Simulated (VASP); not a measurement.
# SnSeS (P3m1) in VASP: notebook, part 2 of 2

VASP 6.6.1.

### Step 3. Single point, PBEsol

INCAR reads:

```
SYSTEM = SnSeS
PREC = Accurate ; ENCUT = 500
EDIFF = 1E-6 ; ISMEAR = 0
SIGMA = 0.05 ; LREAL = .FALSE.
LASPH = .TRUE. ; NELM = 120
ALGO = Normal ; ISIF = 2
LWAVE = .FALSE. ; LCHARG = .FALSE.
GGA = PS ; NBANDS = 20
GGA_COMPAT = .FALSE.
```

KPOINTS reads:

```
Automatic mesh
0
G
  9 9 6
  0 0 0
```

POSCAR reads:

```
SnSeS
1.0
    3.6426185622      0.0000000000      0.0000000000
   -1.8213092811      3.1546002112      0.0000000000
    0.0000000000      0.0000000000      6.7815192855
Sn Se S
1 1 1
Direct
    0.3333333333      0.6666666667      0.0076460600
    0.0000000000      0.0000000000      0.7577104000
    0.6666666667      0.3333333333      0.2346445400
```

Potentials or basis: VASP PAW PBE potentials, release 64 (Sn_d, Se, S).

On the command line:

```bash
cat potpaw_PBE.64/Sn_d/POTCAR potpaw_PBE.64/Se/POTCAR potpaw_PBE.64/S/POTCAR > POTCAR
mpirun -np 1 vasp_std > vasp.out
```

OUTCAR:

```text
SYSTEM = SnSeS
   PREC = Accurate
   ENCUT = 500
   EDIFF = 1E-6
   ISMEAR = 0
   LREAL = .FALSE.
   LASPH = .TRUE.
   NELM = 120
   ISIF = 2
   GGA = PS

 ion  position               nearest neighbor table
   1  0.333  0.667  0.008-   3 2.61   3 2.61   3 2.61   2 2.70   2 2.70   2 2.70
   2  0.000  0.000  0.758-   1 2.70   1 2.70   1 2.70
   3  0.667  0.333  0.235-   1 2.61   1 2.61   1 2.61

  LATTYP: Found a hexagonal cell.
 ALAT       =     3.6426185622
 C/A-ratio  =     1.8617154582

  Lattice vectors:

 A1 = (   3.6426185622,   0.0000000000,   0.0000000000)
 A2 = (  -1.8213092811,   3.1546002112,   0.0000000000)
 A3 = (   0.0000000000,   0.0000000000,   6.7815192855)

Analysis of symmetry for initial positions (statically):
=====================================================================
 Subroutine PRICEL returns:
 Original cell was already a primitive cell.

 Routine SETGRP: Setting up the symmetry group for a
 hexagonal supercell.

 Subroutine GETGRP returns: Found  6 space group operations
 (whereof  6 operations were pure point group operations)
 out of a pool of 24 trial point group operations.

The static configuration has the point symmetry C_3v.

Analysis of symmetry for dynamics (positions and initial velocities):
=====================================================================
 Subroutine PRICEL returns:
 Original cell was already a primitive cell.

 Routine SETGRP: Setting up the symmetry group for a
 hexagonal supercell.

 Subroutine GETGRP returns: Found  6 space group operations
 (whereof  6 operations were pure point group operations)
 out of a pool of 24 trial point group operations.

The dynamic configuration has the point symmetry C_3v.

 Subroutine INISYM returns: Found  6 space group operations
 (whereof  6 operations are pure point group operations),
 and found     1 'primitive' translations

----------------------------------------------------------------------------------------

                                     Primitive cell
[... 113 lines left out ...]
     AMIX_MAG =   1.60;   BMIX_MAG =  1.00
  volume/ion in A,a.u.               =      25.98       175.29
  Fermi-wavevector in a.u.,A,eV,Ry     =   1.135458  2.145704 17.541502  1.289264
  Thomas-Fermi vector in A             =   2.272162
   LORBIT       =      0    0 simple, 1 ext, 2 COOP (PROOUT), +10 PAW based schemes
   GGA     = PS    functional components
   LHFCALC =     F    Hartree Fock is set to
   AEXX    =    0.0000 exact exchange contribution
   IVDW    =     0    specifies the selected vdW correction
   LEPSILON=     F    determine dielectric tensor
   LRPA    =     F    only Hartree local field effects (RPA)
 non-spin polarized calculation
 Gauss-broadening in eV      SIGMA  =   0.05
  energy-cutoff  :      500.00
  volume of cell :       77.93
 maximum number of plane-waves:      2004
 NGX is ok and might be reduce to    28
   NGX = 13   NGY = 13   NGZ = 25

 number of electron      25.9999998 magnetization

 Free energy of the ion-electron system (eV)
  ---------------------------------------------------
  ext. energy  EPLUGINS =         0.00000000
  ---------------------------------------------------
  free energy    TOTEN  =       -13.50400760 eV

  energy without entropy =      -13.50400760  energy(sigma->0) =      -13.50400760

 E-fermi :   4.2378     XC(G=0):  -9.2915

 val. band max:        4.0324510795   @ k =   0.0000   0.0000   0.5000
 cond. band min:       4.4452767014   @ k =   0.4444   0.0000   0.5000
 fundamental gap:      0.4128256219
 Fermi energy:         4.2377672081

 k-point     1 :       0.0000    0.0000    0.0000
  band No.  band energies     occupation
      1     -17.4122      2.00000
      2     -17.4122      2.00000
      3     -17.3556      2.00000
      4     -17.3347      2.00000
      5     -17.3347      2.00000
      6     -10.1700      2.00000
[... 541 lines left out ...]
     19      11.6452      0.00000
     20      12.5475      0.00000

 [... further k-points ...]

------------------------ aborting loop because EDIFF is reached ----------------------------------------

  FORCE on cell =-STRESS in cart. coord.  units (eV):
  Direction    XX          YY          ZZ          XY          YZ          ZX
  --------------------------------------------------------------------------------------
  -------------------------------------------------------------------------------------
  Total        0.8542501      0.8542501     -2.0890938      0.0000000      0.0000000      0.0000000
  in kB       17.5634817     17.5634817    -42.9520108      0.0000000      0.0000000      0.0000000
  external PRESSURE =      -2.6083492 kB  Pullay stress =       0.0000000 kB

 VOLUME and BASIS-vectors are now :
 -----------------------------------------------------------------------------
  energy-cutoff  :      500.00
  volume of cell :       77.93
      direct lattice vectors                 reciprocal lattice vectors
     3.642618562  0.000000000  0.000000000     0.274527783  0.158498690  0.000000000
    -1.821309281  3.154600211  0.000000000     0.000000000  0.316997379  0.000000000
     0.000000000  0.000000000  6.781519285     0.000000000  0.000000000  0.147459582

 POSITION                                       TOTAL-FORCE (eV/Angst)
 -----------------------------------------------------------------------------------
     -0.00000      2.10307      0.05185         0.000000      0.000000     -0.059525
      0.00000      0.00000      5.13843        -0.000000      0.000000      0.601579
      1.82131      1.05153      1.59125         0.000000     -0.000000     -0.542054
 -----------------------------------------------------------------------------------
    total drift:                               -0.000000      0.000000     -0.000293

  FREE ENERGIE OF THE ION-ELECTRON SYSTEM (eV)
  ---------------------------------------------------
  free  energy   TOTEN  =       -13.5040075980 eV

  energy  without entropy=      -13.5040075980  energy(sigma->0) =      -13.50400760
```

stdout:

```text
POSCAR found type information on POSCAR SnSeS
 POSCAR found :  3 types and       3 ions
 scaLAPACK will be used
 -----------------------------------------------------------------------------
|                                                                             |
|                                                                             |
|     You enforced a specific xc type in the INCAR file but a different       |
|     I HOPE YOU KNOW WHAT YOU ARE DOING!                                     |
|                                                                             |
 -----------------------------------------------------------------------------

 LDA part: xc-table for (Slater+PW92), standard interpolation
 POSCAR, INCAR and KPOINTS ok, starting setup
 FFT: planning ... GRIDC
 FFT: planning ... GRID_SOFT
 FFT: planning ... GRID
 WAVECAR not read
 entering main loop
```

Wall time 64 s (1 thread of Intel Xeon (Emerald Rapids), shared host); peak memory 0.25 GiB.

What came out:

```yaml
Free_energy: -13.5040 eV
Pressure: -0.3 GPa
Largest_force: 0.602 eV/Å
Band_gap_on_the_k_mesh: 0.41 eV (least direct gap 1.14 eV)
```

Forces in eV/Å, atoms in the order of the input:
```
Sn   0.000  0.000 -0.060
Se   0.000  0.000  0.602
S    0.000  0.000 -0.542
```

Caveat: the stress differs along the axes, from -4 to 2 GPa; semilocal functionals underestimate gaps, and a narrow one can read as zero; the PAW data sets were made with another functional, which shifts forces and pressure a little; spin-orbit coupling is left out, which moves the levels of the heavy elements; this functional lacks dispersion, which binds layers or chains, so the pressure and a relaxed spacing across them are unreliable. A k mesh can miss the band edges.

### Step 4. Single point, PBEsol

INCAR reads:

```
PREC = Accurate
ENCUT = 500
EDIFF = 1E-6
ISMEAR = 0
SIGMA = 0.05
LREAL = False
LASPH = True
NELM = 120
ALGO = Normal
ISIF = 2
LWAVE = False
LCHARG = True
GGA = PS
LELF = True
LVHAR = True
NBANDS = 20
GGA_COMPAT = False
```

KPOINTS reads:

```
regular mesh
0
Gamma
  9 9 6
```

POSCAR reads:

```
SnSeS
1.0
    3.8117187377      0.0000000000      0.0000000000
   -1.9058593689      3.3010452590      0.0000000000
    0.0000000000      0.0000000000      6.1931656985
Sn Se S
1 1 1
Direct
    0.3333333333      0.6666666667      0.0076460600
    0.0000000000      0.0000000000      0.7577104000
    0.6666666667      0.3333333333      0.2346445400
```

On the command line:

```bash
cat potpaw_PBE.64/Sn_d/POTCAR potpaw_PBE.64/Se/POTCAR potpaw_PBE.64/S/POTCAR > POTCAR
mpirun -np 1 vasp_std > vasp.out
```

Run time: 82 s. Hardware: 1 thread of Intel Xeon (Emerald Rapids), shared host; peak memory 0.25 GiB.

It converged, with:

| Quantity | Value |
| --- | --- |
| Free energy | -13.5503 eV |
| Pressure | -0.9 GPa |
| Largest force | 0.295 eV/Å |
| Band gap on the k mesh | 0.99 eV (least direct gap 1.16 eV) |

Forces on the atoms (eV/Å):
```
Sn   0.000  0.000  0.041
Se   0.000  0.000 -0.295
S    0.000  0.000  0.253
```

Stress tensor (GPa, compression positive):
```
-1.94  0.00  0.00
 0.00 -1.94  0.00
 0.00  0.00  1.21
```

Levels at points of the mesh, in eV from the valence-band top:
| k point | band 9 | band 10 | band 11 | band 12 | band 13 | band 14 | band 15 | band 16 | band 17 | band 18 |
| --- | --- | --- | --- | --- | --- | --- | --- | --- | --- | --- |
| (0.00, 0.00, 0.00) | -0.99 | -0.99 | -0.17 | -0.17 | -0.01 | 1.15 | 3.03 | 4.77 | 4.77 | 8.23 |
| (0.00, 0.00, 0.50) | -1.60 | -1.01 | -1.01 | -0.11 | -0.11 | 2.19 | 3.07 | 4.58 | 4.58 | 8.50 |

Caveat: the PAW data sets were made with another functional, which shifts forces and pressure a little; spin-orbit coupling is left out, which moves the levels of the heavy elements; this functional lacks dispersion, which binds layers or chains, so the pressure and a relaxed spacing across them are unreliable. A k mesh can miss the band edges.

### Step 5. Overview

```tsv
cell	gap on the mesh (eV)	pressure (GPa)	largest force (eV/Å)
a = 3.866, b = 3.866, c = 6.020 Å, angles 90.0, 90.0, 120.0°, 3 atoms	0.73	-1.1	0.49
a = 3.643, b = 3.643, c = 6.782 Å, angles 90.0, 90.0, 120.0°, 3 atoms	0.41	-0.3	0.60
a = 3.812, b = 3.812, c = 6.193 Å, angles 90.0, 90.0, 120.0°, 3 atoms	0.99	-0.9	0.29
```

Alike in all rows: task single point; level PBEsol; potentials or basis VASP PAW PBE potentials, release 64 (Sn_d, Se, S); no spin polarisation; k mesh 9 × 9 × 6; cutoff (eV) 500; smearing gaussian 0.05 eV.

Caveats: the PAW data sets were made with another functional, which shifts forces and pressure a little; spin-orbit coupling is left out, which moves the levels of the heavy elements; this functional lacks dispersion, which binds layers or chains, so the pressure and a relaxed spacing across them are unreliable; semilocal functionals underestimate gaps, and a narrow one can read as zero (at least some runs); the stress differs along the axes, from -3 to 2 GPa (at least some runs); the stress differs along the axes, from -4 to 2 GPa (at least some runs).

Absolute energies hang on the potentials; compare differences alone.
